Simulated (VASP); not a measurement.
# CuS (Fm-3m) in VASP: single point with PBEsol

Aim: the single point of CuS with PBEsol.

Everything below comes from runs of VASP 6.6.1. Logs are shortened: lines on timing, memory, paths and dates and some standing lists are left out, and cuts for length are marked.

## (1) The cell of the first run

Symmetry: Fm-3m, No. 225, cubic system. Conventional cell: a = 4.880 Å, b = 4.880 Å, c = 4.880 Å, α = 90.00°, β = 90.00°, γ = 90.00°. Cu (site symmetry m-3m) has 6 S at 2.44 Å within 3.2 Å. S (site symmetry m-3m) has 6 Cu at 2.44 Å within 3.2 Å.

## (2) Single point, PBEsol

File INCAR:

```
ALGO = Normal ; EDIFF = 1E-6
ENCUT = 520 ; GGA = PS
ISIF = 2 ; ISMEAR = 1
LASPH = T ; LCHARG = T
LELF = T ; LREAL = F
LVHAR = T ; LWAVE = F
NBANDS = 16 ; NELM = 80
PREC = Accurate ; SIGMA = 0.05
```

File KPOINTS:

```
k-points
0
Gamma
  11 11 11
```

File POSCAR:

```
CuS
1.0
    3.4505440000      0.0000000000      0.0000000000
    1.7252720000      2.9882587609      0.0000000000
    1.7252720000      0.9960862536      2.8173573783
Cu S
1 1
Direct
    0.0000000000      0.0000000000      0.0000000000
    0.5000000000      0.5000000000      0.5000000000
```

Potentials or basis: VASP PAW PBE potentials, release 64 (Cu, S).

Launch:

```bash
$ cat potpaw_PBE.64/Cu/POTCAR potpaw_PBE.64/S/POTCAR > POTCAR
$ mpirun -np 1 vasp_std > vasp.out
```

OUTCAR:

```text
EDIFF = 1E-6
   ENCUT = 520
   GGA = PS
   ISIF = 2
   ISMEAR = 1
   LASPH = T
   LREAL = F
   NELM = 80
   PREC = Accurate

 ion  position               nearest neighbor table
   1  0.000  0.000  0.000-   2 2.44   2 2.44   2 2.44   2 2.44   2 2.44   2 2.44
   2  0.500  0.500  0.500-   1 2.44   1 2.44   1 2.44   1 2.44   1 2.44   1 2.44

  LATTYP: Found a face centered cubic cell.
 ALAT       =     4.8798061224

  Lattice vectors:

 A1 = (   3.4505440000,   0.0000000000,   0.0000000000)
 A2 = (   1.7252720000,   2.9882587609,   0.0000000000)
 A3 = (   1.7252720000,   0.9960862536,   2.8173573783)

Analysis of symmetry for initial positions (statically):
=====================================================================
 Subroutine PRICEL returns:
 Original cell was already a primitive cell.

 Routine SETGRP: Setting up the symmetry group for a
 face centered cubic supercell.

 Subroutine GETGRP returns: Found 48 space group operations
 (whereof 48 operations were pure point group operations)
 out of a pool of 48 trial point group operations.

The static configuration has the point symmetry O_h .

Analysis of symmetry for dynamics (positions and initial velocities):
=====================================================================
 Subroutine PRICEL returns:
 Original cell was already a primitive cell.

 Routine SETGRP: Setting up the symmetry group for a
 face centered cubic supercell.

 Subroutine GETGRP returns: Found 48 space group operations
 (whereof 48 operations were pure point group operations)
 out of a pool of 48 trial point group operations.

The dynamic configuration has the point symmetry O_h .

 Subroutine INISYM returns: Found 48 space group operations
 (whereof 48 operations are pure point group operations),
 and found     1 'primitive' translations

----------------------------------------------------------------------------------------

                                     Primitive cell

  volume of cell :      29.0501

  direct lattice vectors                    reciprocal lattice vectors
     3.450544000  0.000000000  0.000000000     0.289809375 -0.167321521 -0.118314182
     1.725272000  2.988258761  0.000000000     0.000000000  0.334643041 -0.118314182
     1.725272000  0.996086254  2.817357378     0.000000000  0.000000000  0.354942546

  length of vectors
     3.450544000  3.450544000  3.450544000     0.354942546  0.354942546  0.354942546

  position of ions in fractional coordinates (direct lattice)
     0.000000000  0.000000000  0.000000000
     0.500000000  0.500000000  0.500000000

  ion indices of the primitive-cell ions
   primitive index   ion index
                 1           1
                 2           2

----------------------------------------------------------------------------------------

 KPOINTS: k-points

Automatic generation of k-mesh.
 Grid dimensions read from file:
 generate k-points for:   11   11   11

 Generating k-lattice:

  Cartesian coordinates                     Fractional coordinates (reciprocal lattice)
     0.026346307 -0.015211047 -0.010755835     0.090909091  0.000000000 -0.000000000
     0.000000000  0.030422095 -0.010755835     0.000000000  0.090909091 -0.000000000
     0.000000000  0.000000000  0.032267504     0.000000000  0.000000000  0.090909091

  Length of vectors
     0.032267504  0.032267504  0.032267504

  Shift w.r.t. Gamma in fractional coordinates (k-lattice)
     0.000000000  0.000000000  0.000000000

 Subroutine IBZKPT returns following result:
 ===========================================

 Found     56 irreducible k-points:

 Following reciprocal coordinates:
            Coordinates               Weight
  0.000000  0.000000  0.000000      1.000000
  0.090909  0.000000  0.000000      8.000000
  0.181818  0.000000 -0.000000      8.000000
  0.272727  0.000000  0.000000      8.000000
  0.363636  0.000000 -0.000000      8.000000
  0.454545  0.000000  0.000000      8.000000
[... 16 lines left out ...]
 -0.272727  0.181818  0.000000     24.000000
 -0.181818  0.181818  0.000000     12.000000
 [... further k-points ...]
   k-points           NKPTS =     56   k-points in BZ     NKDIM =     56   number of bands    NBANDS=     16
   number of dos      NEDOS =    301   number of ions     NIONS =      2
   total plane-waves  NPLWV =  21952
   dimension x,y,z NGX =    28 NGY =   28 NGZ =   28
   dimension x,y,z NGXF=    56 NGYF=   56 NGZF=   56
   ions per type =               1   1
   NGX,Y,Z   is equivalent  to a cutoff of  13.49, 13.49, 13.49 a.u.
   NGXF,Y,Z  is equivalent  to a cutoff of  26.98, 26.98, 26.98 a.u.
 SYSTEM =  unknown system
   PREC   = accura    normal or accurate (medium, high low for compatibility)
   ISTART =      0    job   : 0-new  1-cont  2-samecut
   ICHARG =      2    charge: 1-file 2-atom 10-const
   ISPIN  =      1    spin polarized calculation?
   LNONCOLLINEAR =      F non collinear calculations
   LSORBIT =      F    spin-orbit coupling
   LASPH  =      T    aspherical Exc in radial PAW
   ENCUT  =  520.0 eV  38.22 Ry    6.18 a.u.   6.42  6.42  6.42*2*pi/ulx,y,z
   NELM   =     80;   NELMIN=  2; NELMDL= -5     # of ELM steps
   EDIFF  = 0.1E-05   stopping-criterion for ELM
   LREAL  =      F    real-space projection
   EDIFFG = 0.1E-04   stopping-criterion for IOM
   NSW    =      0    number of steps for IOM
   IBRION =     -1    ionic relax: 0-MD 1-quasi-New 2-CG
   NFREE  =      0    steps in history (QN), initial steepest desc. (CG)
   ISIF   =      2    stress and relaxation
   ISYM   =      2    0-nonsym 1-usesym 2-fastsym
   POTIM  = 0.5000    time-step for ionic-motion
   TEBEG  =    0.0;   TEEND  =   0.0 temperature during run
   PSTRESS=    0.0 pullay stress
   NELECT =      17.0000    total number of electrons
   NUPDOWN=      -1.0000    fix difference up-down
   EMIN   =  10.00;   EMAX   =-10.00  energy-range for DOS
   EFERMI =   0.00;   METHOD = LEGACY
   ISMEAR =     1;   SIGMA  =   0.05  broadening in eV -4-tet -1-fermi 0-gaus
   EFERMI_NEDOS =   21; number of points for ismear=-14 and -15
   IALGO  =     38    algorithm
   IMIX   =      4    mixing-type and parameters
     AMIX     =   0.40;   BMIX     =  1.00
     AMIX_MAG =   1.60;   BMIX_MAG =  1.00
  volume/ion in A,a.u.               =      14.53        98.02
  Fermi-wavevector in a.u.,A,eV,Ry     =   1.369331  2.587661 25.511856  1.875068
  Thomas-Fermi vector in A             =   2.495216
   LORBIT       =      0    0 simple, 1 ext, 2 COOP (PROOUT), +10 PAW based schemes
   GGA     = PS    functional components
   LHFCALC =     F    Hartree Fock is set to
   AEXX    =    0.0000 exact exchange contribution
   IVDW    =     0    specifies the selected vdW correction
   LEPSILON=     F    determine dielectric tensor
   LRPA    =     F    only Hartree local field effects (RPA)
 non-spin polarized calculation
 Methfessel and Paxton  Order N= 1 SIGMA  =   0.05
  energy-cutoff  :      520.00
  volume of cell :       29.05
 maximum number of plane-waves:       801
 NGX is ok and might be reduce to    28
   NGX = 13   NGY = 13   NGZ = 13

 number of electron      16.9999986 magnetization

 Free energy of the ion-electron system (eV)
  ---------------------------------------------------
  ext. energy  EPLUGINS =         0.00000000
  ---------------------------------------------------
  free energy    TOTEN  =        -8.98337190 eV

  energy without entropy =       -8.98340553  energy(sigma->0) =       -8.98338311

 E-fermi :   6.7136     XC(G=0): -11.5901

 val. band max:        6.6677018160   @ k =  -0.0909   0.0909  -0.0000
 cond. band min:       6.7252784549   @ k =  -0.3636   0.2727  -0.0000
 fundamental gap:      0.0575766389
 Fermi energy:         6.7135977855

 k-point     1 :       0.0000    0.0000    0.0000
  band No.  band energies     occupation
      1      -8.0401      2.00000
      2       3.7972      2.00000
      3       3.7972      2.00000
      4       3.8466      2.00000
      5       3.8466      2.00000
      6       3.8466      2.00000
[... 8 lines left out ...]
     15      19.9128      0.00000
     16      19.9128      0.00000

 k-point     2 :       0.0909    0.0000    0.0000
  band No.  band energies     occupation
      1      -7.9308      2.00000
      2       3.6291      2.00000
      3       3.6291      2.00000
      4       3.7031      2.00000
      5       3.8730      2.00000
      6       3.8730      2.00000
[... 8 lines left out ...]
     15      18.4947      0.00000
     16      20.0423      0.00000

 k-point     3 :       0.1818    0.0000   -0.0000
  band No.  band energies     occupation
      1      -7.6145      2.00000
      2       2.9790      2.00000
      3       3.2617      2.00000
      4       3.2617      2.00000
      5       3.9611      2.00000
      6       3.9611      2.00000
[... 8 lines left out ...]
     15      18.0232      0.00000
     16      19.7444      0.00000

 k-point     4 :       0.2727    0.0000    0.0000
  band No.  band energies     occupation
      1      -7.1333      2.00000
      2       1.6922      2.00000
      3       2.8919      2.00000
      4       2.8919      2.00000
      5       4.0815      2.00000
      6       4.0815      2.00000
[... 8 lines left out ...]
     15      18.7985      0.00000
     16      19.5539      0.00000
[... 324 lines left out ...]
 k-point    22 :      -0.3636    0.1818    0.0000
  band No.  band energies     occupation
      1      -6.0975      2.00000
      2       0.2462      2.00000
      3       2.2599      2.00000
      4       2.5016      2.00000
      5       4.2285      2.00000
      6       4.2690      2.00000
[... 8 lines left out ...]
     15      21.4579      0.00000
     16      22.8723      0.00000

 k-point    23 :      -0.2727    0.1818    0.0000
  band No.  band energies     occupation
      1      -6.5080      2.00000
      2       0.8958      2.00000
      3       2.5439      2.00000
      4       2.5754      2.00000
      5       4.1326      2.00000
      6       4.2367      2.00000
[... 8 lines left out ...]
     15      22.1462      0.00000
     16      22.8614      0.00000

 k-point    24 :      -0.1818    0.1818    0.0000
  band No.  band energies     occupation
      1      -6.9878      2.00000
      2       1.6815      2.00000
      3       2.7509      2.00000
      4       2.9544      2.00000
      5       4.0399      2.00000
      6       4.1444      2.00000
[... 8 lines left out ...]
     15      21.2212      0.00000
     16      22.2938      0.00000

 [... further k-points ...]

------------------------ aborting loop because EDIFF is reached ----------------------------------------

  FORCE on cell =-STRESS in cart. coord.  units (eV):
  Direction    XX          YY          ZZ          XY          YZ          ZX
  --------------------------------------------------------------------------------------
  -------------------------------------------------------------------------------------
  Total       -0.8423033     -0.8423033     -0.8423033     -0.0000000      0.0000000      0.0000000
  in kB      -46.4548841    -46.4548841    -46.4548841     -0.0000000      0.0000000      0.0000000
  external PRESSURE =     -46.4548841 kB  Pullay stress =       0.0000000 kB

 VOLUME and BASIS-vectors are now :
 -----------------------------------------------------------------------------
  energy-cutoff  :      520.00
  volume of cell :       29.05
      direct lattice vectors                 reciprocal lattice vectors
     3.450544000  0.000000000  0.000000000     0.289809375 -0.167321521 -0.118314182
     1.725272000  2.988258761  0.000000000     0.000000000  0.334643041 -0.118314182
     1.725272000  0.996086254  2.817357378     0.000000000  0.000000000  0.354942546

 POSITION                                       TOTAL-FORCE (eV/Angst)
 -----------------------------------------------------------------------------------
      0.00000      0.00000      0.00000         0.000000      0.000000      0.000000
      3.45054      1.99217      1.40868        -0.000000     -0.000000      0.000000
 -----------------------------------------------------------------------------------
    total drift:                                0.000000     -0.000000     -0.000000

  FREE ENERGIE OF THE ION-ELECTRON SYSTEM (eV)
  ---------------------------------------------------
  free  energy   TOTEN  =        -8.9833718970 eV

  energy  without entropy=       -8.9834055337  energy(sigma->0) =       -8.98338311
```

Run time: 52 s. Hardware: 1 thread of Intel Xeon 8259CL, shared host; peak memory 0.17 GiB.

What came out:

```
Free energy            : -8.9834 eV
Pressure               : -4.6 GPa
Band gap on the k mesh : zero (an odd number of electrons rules out a gap without spin polarisation)
```

Caveat: the cell stands under tension; the PAW data sets were made with another functional, which shifts forces and pressure a little. With open d or f shells a metallic result of PBEsol can be an artefact of self-interaction; +U or a hybrid may open a gap.
